# Cadmium nanosheet: spacing of the (100) planes

**The measured value**

"General low-temperature growth of two-dimensional nanosheets from layered and nonlayered materials" (2023, doi:10.1038/s41467-023-35983-6) gives 0.26 nm for the (100) planes of a cadmium nanosheet. The value comes from a high-resolution electron micrograph and a diffraction pattern. The sheet was grown from vapour with BiOCl as promoter and contained a trace of oxygen; no bismuth was found in the finished nanosheets.

Two printed digits cover everything within 0.05 Å of 2.6 Å, a window of about ±2 %. The authors find the spacing consistent with the crystal structure of cadmium. The usual hexagonal cell, recalled as a = 2.98 Å and c = 5.62 Å, gives 2.58 Å and bears them out. Their own PBE calculations concern atoms adsorbed on surfaces and keep experimental lattice parameters, so they offer no computed spacing for comparison.

**The model**

The sheet is replaced by an infinite, perfect crystal with two atoms per cell. The (100) planes stand upright on the close-packed layers, so their spacing is a√3/2 and c does not enter. Symmetry fixes both atoms, which leaves only a and c to relax. The nuclei are static, and spin-orbit coupling is left out; it should matter little for this lattice.

**The choice of levels**

A lattice constant needs only the ground-state energy and its stress, so density functionals are the natural tool. LDA usually binds metals too tightly, PBE somewhat too loosely, and RPBE more loosely still. PBEsol was built to correct PBE's lattice constants. D3(BJ) adds dispersion, which may count in cadmium because its filled d shells are polarisable and its layers lie unusually far apart. r2SCAN also uses the kinetic-energy density and should cost more. A relaxation with AM05, another functional suited to solids, was planned but did not finish in time.

Six levels used a 600 eV cutoff and a 15 × 15 × 7 k mesh. One further PBE relaxation used 300 eV and 8 × 8 × 4.

**A relaxation with PBEsol**

This is the first of two successive VASP relaxations at this level. `GGA = PS` selects PBEsol, `ISIF = 3` frees the cell as well as the atoms, and `ISMEAR = 1` with `SIGMA = 0.1` smooths the occupations at the Fermi level.

The input:

```
=== INCAR ===
SYSTEM = Cd
PREC = Accurate
ENCUT = 600
EDIFF = 1E-6
ISMEAR = 1
SIGMA = 0.1
LREAL = .False.
LASPH = .True.
NELM = 80
ALGO = Normal
ISIF = 3
LWAVE = .False.
LCHARG = .False.
GGA = PS
IBRION = 2
NSW = 90
EDIFFG = -0.01
=== KPOINTS ===
Automatic mesh
0
Gamma
  15 15 7
  0 0 0
=== POSCAR ===
Cd
1.0
    2.9788700000      0.0000000000      0.0000000000
   -1.4894350000      2.5797770946      0.0000000000
    0.0000000000      0.0000000000      5.6176500000
Cd
2
Direct
    0.3333333333      0.6666666667      0.2500000000
    0.6666666667      0.3333333333      0.7500000000
=== PAW datasets ===
Cd (PBE set)
```

Launched with:

```
mpirun -np 1 vasp_std > vasp.out
```

Printed output ([...] marks what is left out):

```
--- OSZICAR ---
   1 F= -.24007304E+01 E0= -.24006950E+01  d E =-.240073E+01
   2 F= -.24063460E+01 E0= -.24062256E+01  d E =-.561559E-02
   3 F= -.24064850E+01 E0= -.24063628E+01  d E =-.575457E-02
[...]
   9 F= -.24074273E+01 E0= -.24075264E+01  d E =-.946048E-03
  10 F= -.24074275E+01 E0= -.24075248E+01  d E =-.946224E-03
  11 F= -.24074382E+01 E0= -.24075361E+01  d E =-.107408E-04
--- OUTCAR ---
 The point group associated with its full space group is D_6h.
 Subroutine INISYM returns: Found 24 space group operations
 Found    108 irreducible k-points:
   k-points           NKPTS =    108   k-points in BZ     NKDIM =    108   number of bands    NBANDS=     16
[...]
  in kB       -0.2227484     -0.2227484      0.1850798      0.0000000     -0.0000000      0.0000000
  external PRESSURE =      -0.0868057 kB  Pullay stress =       0.0000000 kB
[...]
 VOLUME and BASIS-vectors are now :
  energy-cutoff  :      600.00
  volume of cell :       42.38
      direct lattice vectors                 reciprocal lattice vectors
     2.941291088  0.000000000  0.000000000     0.339986751  0.196291442  0.000000000
    -1.470645544  2.547232802 -0.000000000     0.000000000  0.392582884  0.000000000
     0.000000000 -0.000000000  5.655933514     0.000000000  0.000000000  0.176805473
[...]
 POSITION                                       TOTAL-FORCE (eV/Angst)
     -0.00000      1.69816      1.41398         0.000000      0.000000     -0.000000
      1.47065      0.84908      4.24195        -0.000000     -0.000000      0.000000
[...]
  FREE ENERGIE OF THE ION-ELECTRON SYSTEM (eV)
  free  energy   TOTEN  =        -2.4074382296 eV
  energy  without entropy=       -2.4077317650  energy(sigma->0) =       -2.40753607
[...]
 reached required accuracy - stopping structural energy minimisation
[...]
```

It took 3.1 min of wall time (3.1 min of CPU time) on 1 MPI rank of Intel Xeon Platinum 8375C at 2.90GHz (Ice Lake), shared host; peak memory 0.23 GiB.

The line "reached required accuracy" shows that the relaxation met its stopping criterion. The spacing can be read directly from the direct lattice vectors: it is the second component of the second vector, 2.547 Å. The starting cell has 2.580 Å in the same place.

The zero forces prove nothing here, since symmetry imposes them. The stresses in the line "in kB" are the real test. They are small but of opposite sign in the plane and along c, so the averaged pressure looks better than either. The second relaxation started afresh from this cell and moved the spacing only to 2.546 Å. Not every level was so steady. The first RPBE relaxation also met its criterion, at a spacing of 2.678 Å and c = 5.877 Å, and the second, with tighter limits, carried these to 2.657 and 5.997 Å; the coarse PBE spacing moved from 2.666 to 2.677 Å. Trading one axis against the other costs cadmium little energy, so a single relaxation can stop early.

**Comparison**

The table sets the spacing from the final cell of each level against the micrograph.

| quantity | level | computed | measured | computed − measured |
| --- | --- | --- | --- | --- |
| (100) plane spacing (Å) | PBE, coarse k mesh, 300 eV | 2.677 | 2.6 | +0.077 (+3.0 %) |
|  | LDA | 2.510 |  | −0.090 (−3.4 %) |
|  | PBE | 2.608 |  | +0.008 (+0.3 %) |
|  | PBE+D3(BJ) | 2.571 |  | −0.029 (−1.1 %) |
|  | PBEsol | 2.546 |  | −0.054 (−2.1 %) |
|  | r2SCAN | 2.568 |  | −0.032 (−1.2 %) |
|  | RPBE | 2.657 |  | +0.057 (+2.2 %) |

PBE, PBE+D3(BJ) and r2SCAN fall inside the rounding window, and the measurement cannot choose between them. PBEsol and RPBE lie less than 0.01 Å outside it. The paper states no length calibration; if the microscope's scale is good to roughly 1 %, as is common, that is too little to count against them. The coarse PBE run lies about 1 % beyond the window and is a borderline case. LDA lies furthest out, about 1.5 % below the window, which is more than that allowance covers but not by a wide margin.

PBE's difference of +0.3 % owes its smallness to the rounding of the measured value. A finer comparison can be tried against 2.580 Å in the starting cell, an old database entry that agrees with the recalled one but is itself good only to about 1 %. Against it PBE is 1.1 % too long. PBE+D3(BJ) and r2SCAN are then short by 0.3 and 0.5 %. Zero-point and thermal motion typically lengthen a lattice by 0.1 to 0.5 % at room temperature, so a static calculation ought to come out slightly short. That could account for both of these small deficits, which are in any case within the uncertainty of the entry, but it makes PBE's excess worse and is too small to explain LDA's deficit of 2.7 %.

**The other axis**

A good in-plane spacing does not guarantee a good crystal. The starting cell has c = 5.618 Å. The relaxed values are 5.575 Å with LDA, 5.63 Å with PBE+D3(BJ), 5.656 Å with PBEsol, 5.803 Å with r2SCAN, 5.856 Å with PBE and 5.997 Å with RPBE. r2SCAN, close in the plane, is thus 3.3 % too long across the layers, and PBE 4.2 %. Of these six levels, only PBE+D3(BJ) is within 1 % of the starting cell on both axes. Thermal motion is not allowed for here, and cadmium is known to expand more along c than in the plane, so a static c ought to come out shorter than the starting value and the excesses along c are probably somewhat larger than they look. That could carry PBE+D3(BJ) past 1 % as well, so its close match along c may be partly luck.

Dispersion shortens PBE's c by about 0.23 Å but its a by only about 0.04 Å. This fits the idea that plain PBE lacks attraction between the layers, though one metal at one mesh does not establish it.

The ratio c/a exceeds that of the starting cell at all six levels, by roughly half a per cent with PBE+D3(BJ) and by up to about 4 % with r2SCAN. An error of the same sign throughout may come from something the runs share, and they share the mesh and the smearing.

**Cost**

Each relaxation took seconds to minutes on one core. On the same processor model, the first r2SCAN relaxation needed 8.5 CPU minutes for 81 electronic iterations, and the first PBE one 2.4 minutes for 69. The extra cost of r2SCAN is therefore real, but unimportant for a cell of two atoms.

**The k mesh**

Going from the coarse to the fine PBE settings shortens the spacing from 2.677 to 2.608 Å. That shift of 0.069 Å is as large as the step from PBE to PBEsol, 0.062 Å. The volume hardly reacts: it exceeds that of the starting cell by 5 % in the coarse run and by 6.5 % in the fine one. The coarse cell must therefore be much flatter, with c near 5.5 Å.

Cutoff and mesh were changed together, so the numbers alone do not separate them. Too low a cutoff, however, mainly disturbs the volume, whereas poor sampling of a metal's Fermi surface can easily trade one axis against the other. The mesh is the likelier culprit. An 8 × 8 × 4 run at 600 eV would test this, and a mesh well beyond 15 × 15 × 7 would show how much of the remaining error in c/a belongs to the functionals.
